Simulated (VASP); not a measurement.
# K2TeBr6 (Fm-3m) in VASP: dielectric tensor with PBE

Aim: the dielectric tensor of K2TeBr6 with PBE.

Everything below comes from runs of VASP 6.6.1. Logs are shortened: lines on timing, memory, paths and dates and some standing lists are left out, and cuts for length are marked.

## 1. The cell of the first run

It takes space group Fm-3m (No. 225, cubic). Conventional cell: a = 10.780 Å, b = 10.780 Å, c = 10.780 Å, α = 90.00°, β = 90.00°, γ = 90.00°. Within 5.0 Å of K (site symmetry -43m) lie 12 Br at 3.81 Å and 4 Te at 4.67 Å. Te (site symmetry m-3m) has 6 Br at 2.72 Å within 3.6 Å. Within 3.6 Å of Br (site symmetry 4mm) lie 1 Te at 2.72 Å.

## 2. Dielectric tensor, PBE

Input file INCAR:

```
SYSTEM = K2TeBr6
  ALGO = Normal
  EDIFF = 1E-8
  ENCUT = 520
  GGA = PE
  ISIF = 2
  ISMEAR = 0
  LASPH = .TRUE.
  LCHARG = .FALSE.
  LEPSILON = .TRUE.
  LREAL = .FALSE.
  LWAVE = .FALSE.
  NELM = 100
  PREC = Accurate
  SIGMA = 0.01
```

Input file KPOINTS:

```
k-points
0
G
  5 5 5
  0 0 0
```

Input file POSCAR:

```
K2TeBr6
1.0
    0.0000000000      5.3900000000      5.3900000000
    5.3900000000      0.0000000000      5.3900000000
    5.3900000000      5.3900000000      0.0000000000
K Te Br
2 1 6
Direct
    0.2500000000      0.2500000000      0.2500000000
    0.7500000000      0.7500000000      0.7500000000
    0.0000000000      0.0000000000      0.0000000000
    0.7475916057      0.2524083943      0.2524083943
    0.2524083943      0.7475916057      0.2524083943
    0.2524083943      0.7475916057      0.7475916057
    0.7475916057      0.2524083943      0.7475916057
    0.2524083943      0.2524083943      0.7475916057
    0.7475916057      0.7475916057      0.2524083943
```

Potentials or basis: VASP PAW PBE potentials, release 64 (K_sv, Te, Br).

Started as:

```
$ cat potpaw_PBE.64/K_sv/POTCAR potpaw_PBE.64/Te/POTCAR potpaw_PBE.64/Br/POTCAR > POTCAR
$ mpirun -np 1 vasp_std > vasp.out
```

OUTCAR:

```text
SYSTEM = K2TeBr6
   EDIFF = 1E-8
   ENCUT = 520
   GGA = PE
   ISIF = 2
   ISMEAR = 0
   LASPH = .TRUE.
   LEPSILON = .TRUE.
   LREAL = .FALSE.
   NELM = 100
   PREC = Accurate

 ion  position               nearest neighbor table
   1  0.250  0.250  0.250-
   2  0.750  0.750  0.750-
   3  0.000  0.000  0.000-   4 2.72   5 2.72   6 2.72   7 2.72   8 2.72   9 2.72
   4  0.748  0.252  0.252-   3 2.72
   5  0.252  0.748  0.252-   3 2.72
   6  0.252  0.748  0.748-   3 2.72
   7  0.748  0.252  0.748-   3 2.72
   8  0.252  0.252  0.748-   3 2.72
   9  0.748  0.748  0.252-   3 2.72

  LATTYP: Found a face centered cubic cell.
 ALAT       =    10.7800000000

  Lattice vectors:

 A1 = (   0.0000000000,   5.3900000000,   5.3900000000)
 A2 = (   5.3900000000,   0.0000000000,   5.3900000000)
 A3 = (   5.3900000000,   5.3900000000,   0.0000000000)

Analysis of symmetry for initial positions (statically):
=====================================================================
 Subroutine PRICEL returns:
 Original cell was already a primitive cell.

 Routine SETGRP: Setting up the symmetry group for a
 face centered cubic supercell.

 Subroutine GETGRP returns: Found 48 space group operations
 (whereof 48 operations were pure point group operations)
 out of a pool of 48 trial point group operations.

The static configuration has the point symmetry O_h .

Analysis of symmetry for dynamics (positions and initial velocities):
=====================================================================
 Subroutine PRICEL returns:
 Original cell was already a primitive cell.

 Routine SETGRP: Setting up the symmetry group for a
 face centered cubic supercell.

 Subroutine GETGRP returns: Found 48 space group operations
 (whereof 48 operations were pure point group operations)
 out of a pool of 48 trial point group operations.

The dynamic configuration has the point symmetry O_h .

 Subroutine INISYM returns: Found 48 space group operations
 (whereof 48 operations are pure point group operations),
 and found     1 'primitive' translations

----------------------------------------------------------------------------------------

                                     Primitive cell

  volume of cell :     313.1816

  direct lattice vectors                    reciprocal lattice vectors
     0.000000000  5.390000000  5.390000000    -0.092764378  0.092764378  0.092764378
     5.390000000  0.000000000  5.390000000     0.092764378 -0.092764378  0.092764378
     5.390000000  5.390000000  0.000000000     0.092764378  0.092764378 -0.092764378

  length of vectors
     7.622611101  7.622611101  7.622611101     0.160672617  0.160672617  0.160672617

  position of ions in fractional coordinates (direct lattice)
     0.250000000  0.250000000  0.250000000
     0.750000000  0.750000000  0.750000000
     0.000000000  0.000000000  0.000000000
     0.747591606  0.252408394  0.252408394
     0.252408394  0.747591606  0.252408394
     0.252408394  0.747591606  0.747591606
     0.747591606  0.252408394  0.747591606
     0.252408394  0.252408394  0.747591606
     0.747591606  0.747591606  0.252408394

  ion indices of the primitive-cell ions
   primitive index   ion index
                 1           1
                 2           2
                 3           3
                 4           4
                 5           5
                 6           6
                 7           7
                 8           8
                 9           9

[... 100 lines left out ...]

 val. band max:        0.1252102461   @ k =  -0.4000   0.4000   0.0000
 cond. band min:       2.0685262935   @ k =   0.4000   0.0000   0.0000
 fundamental gap:      1.9433160474
 Fermi energy:         0.1747559899

 k-point     1 :       0.0000    0.0000    0.0000
  band No.  band energies     occupation
      1     -29.0140      2.00000
      2     -29.0135      2.00000
      3     -14.4898      2.00000
      4     -13.4681      2.00000
      5     -13.4681      2.00000
      6     -13.4681      2.00000
[... 409 lines left out ...]
     38       6.3955      0.00000
     39       6.7309      0.00000

  FORCE on cell =-STRESS in cart. coord.  units (eV):
  Direction    XX          YY          ZZ          XY          YZ          ZX
  --------------------------------------------------------------------------------------
  -------------------------------------------------------------------------------------
  Total        1.1039240      1.1039240      1.1039240      0.0000000     -0.0000000      0.0000000
  in kB        5.6474640      5.6474640      5.6474640      0.0000000     -0.0000000      0.0000000
  external PRESSURE =       5.6474640 kB  Pullay stress =       0.0000000 kB

 VOLUME and BASIS-vectors are now :
 -----------------------------------------------------------------------------
  energy-cutoff  :      520.00
  volume of cell :      313.18
      direct lattice vectors                 reciprocal lattice vectors
     0.000000000  5.390000000  5.390000000    -0.092764378  0.092764378  0.092764378
     5.390000000  0.000000000  5.390000000     0.092764378 -0.092764378  0.092764378
     5.390000000  5.390000000  0.000000000     0.092764378  0.092764378 -0.092764378

 POSITION                                       TOTAL-FORCE (eV/Angst)
 -----------------------------------------------------------------------------------
      2.69500      2.69500      2.69500        -0.000000      0.000000      0.000000
      8.08500      8.08500      8.08500        -0.000000      0.000000     -0.000000
      0.00000      0.00000      0.00000        -0.000000      0.000000     -0.000000
      2.72096      5.39000      5.39000        -0.018293      0.000000      0.000000
      5.39000      2.72096      5.39000        -0.000000     -0.018293      0.000000
      8.05904      5.39000      5.39000         0.018293      0.000000      0.000000
      5.39000      8.05904      5.39000        -0.000000      0.018293      0.000000
      5.39000      5.39000      2.72096        -0.000000      0.000000     -0.018293
      5.39000      5.39000      8.05904        -0.000000      0.000000      0.018293
 -----------------------------------------------------------------------------------
    total drift:                                0.000000      0.000000     -0.000000

  FREE ENERGIE OF THE ION-ELECTRON SYSTEM (eV)
  ---------------------------------------------------
  free  energy   TOTEN  =       -24.2499663761 eV

  energy  without entropy=      -24.2499663761  energy(sigma->0) =      -24.24996638

 HEAD OF MICROSCOPIC STATIC DIELECTRIC TENSOR (INDEPENDENT PARTICLE, excluding Hartree and local field effects)
 ------------------------------------------------------
           5.489170    -0.000000     0.000000
           0.000000     5.489170    -0.000000
           0.000000     0.000000     5.489170
 ------------------------------------------------------

 Free energy of the ion-electron system (eV)
  ---------------------------------------------------
  ---------------------------------------------------
  free energy    TOTEN  =        -2.98283121 eV

  energy without entropy =       -2.98283121

------------------------ aborting loop because EDIFF is reached ----------------------------------------

--------------------------------------- Ionic step        2  -------------------------------------------

------------------------ aborting loop because EDIFF is reached ----------------------------------------

--------------------------------------- Ionic step        3  -------------------------------------------

 Free energy of the ion-electron system (eV)
  ---------------------------------------------------
  ---------------------------------------------------
  free energy    TOTEN  =        -2.98283152 eV

  energy without entropy =       -2.98283152

------------------------ aborting loop because EDIFF is reached ----------------------------------------

 PIEZOELECTRIC TENSOR FIELD DIRECTION 3  (e Angst)
 -----------------------------------------------------------------------------
     0.00011  0.00000  0.00000           (  0.00000  0.00000  0.00000)
     0.00000  0.00011 -0.00000           (  0.00000  0.00000  0.00000)
     0.00000  0.00000 -0.00108           (  0.00000  0.00000  0.00000)

 PIEZOELECTRIC TENSOR FIELD DIRECTION 3  (C/m^2)
 -----------------------------------------------------------------------------
     0.00001  0.00000  0.00000
     0.00000  0.00001 -0.00000
     0.00000  0.00000 -0.00006

 MACROSCOPIC STATIC DIELECTRIC TENSOR (including local field effects in DFT)
 ------------------------------------------------------
           4.101552     0.000000    -0.000000
          -0.000000     4.101552     0.000000
           0.000000     0.000000     4.101552
 ------------------------------------------------------

 PIEZOELECTRIC TENSOR (including local field effects)  for field in x, y, z        (e  Angst)
          XX          YY          ZZ          XY          YZ          ZX
  --------------------------------------------------------------------------------
  x     0.00000     0.00000     0.00000     0.00000     0.00000     0.00000
  y     0.00000     0.00000     0.00000     0.00000     0.00000     0.00000
  z     0.00000     0.00000     0.00000     0.00000     0.00000     0.00000

 PIEZOELECTRIC TENSOR (including local field effects)  for field in x, y, z        (C/m^2)
          XX          YY          ZZ          XY          YZ          ZX
  --------------------------------------------------------------------------------
  x     0.00000     0.00000     0.00000     0.00000     0.00000     0.00000
  y     0.00000     0.00000     0.00000     0.00000     0.00000     0.00000
  z     0.00000     0.00000     0.00000     0.00000     0.00000     0.00000

 BORN EFFECTIVE CHARGES (including local field effects) (in |e|, cummulative output)
 ---------------------------------------------------------------------------------
 ion    1
    1     1.30247    -0.00000     0.00000
    2    -0.00000     1.30247     0.00000
    3     0.00000     0.00000     1.30247
 ion    2
    1     1.30247     0.00000    -0.00000
    2     0.00000     1.30247     0.00000
    3    -0.00000     0.00000     1.30247
 ion    3
    1     4.26323    -0.00000     0.00000
    2     0.00000     4.26323     0.00000
    3    -0.00000     0.00000     4.26323
 ion    4
    1    -2.44894    -0.00000     0.00000
    2     0.00000    -0.49257     0.00000
    3     0.00000     0.00000    -0.49257
 ion    5
[... 4 lines left out ...]
    1    -2.44894    -0.00000     0.00000
    2     0.00000    -0.49257     0.00000
    3     0.00000     0.00000    -0.49257
 ion    7
    1    -0.49257     0.00000     0.00000
    2     0.00000    -2.44894     0.00000
    3    -0.00000     0.00000    -0.49257
 ion    8
    1    -0.49257    -0.00000     0.00000
    2     0.00000    -0.49257     0.00000
    3    -0.00000     0.00000    -2.44894
 ion    9
    1    -0.49257    -0.00000     0.00000
    2     0.00000    -0.49257     0.00000
    3    -0.00000     0.00000    -2.44894
```

Wall time 27 min (1 thread of Intel Xeon 6975P-C (Granite Rapids), shared host); peak memory 0.95 GiB.

What came out:

- Band gap on the k mesh: 1.94 eV (least direct gap 2.29 eV)
- Electronic dielectric tensor (diagonal): 4.10
- Born charges (mean of the diagonal): K +1.30; Te +4.26; Br -1.14 e

Electronic dielectric tensor:
```
4.10 0.00 0.00
0.00 4.10 0.00
0.00 0.00 4.10
```

Born effective charge tensors (e):
atom 1, K
```
1.30 0.00 0.00
0.00 1.30 0.00
0.00 0.00 1.30
```
atom 2, K
```
1.30 0.00 0.00
0.00 1.30 0.00
0.00 0.00 1.30
```
atom 3, Te
```
4.26 0.00 0.00
0.00 4.26 0.00
0.00 0.00 4.26
```
atom 4, Br
```
-2.45  0.00  0.00
 0.00 -0.49  0.00
 0.00  0.00 -0.49
```
atom 5, Br
```
-0.49  0.00  0.00
 0.00 -2.45  0.00
 0.00  0.00 -0.49
```
atom 6, Br
```
-2.45  0.00  0.00
 0.00 -0.49  0.00
 0.00  0.00 -0.49
```
atom 7, Br
```
-0.49  0.00  0.00
 0.00 -2.45  0.00
 0.00  0.00 -0.49
```
atom 8, Br
```
-0.49  0.00  0.00
 0.00 -0.49  0.00
 0.00  0.00 -2.45
```
atom 9, Br
```
-0.49  0.00  0.00
 0.00 -0.49  0.00
 0.00  0.00 -2.45
```

Caveat: spin-orbit coupling is left out, which moves the levels of the heavy elements; an odd mesh through Γ misses points on the zone boundary, where band edges can lie.
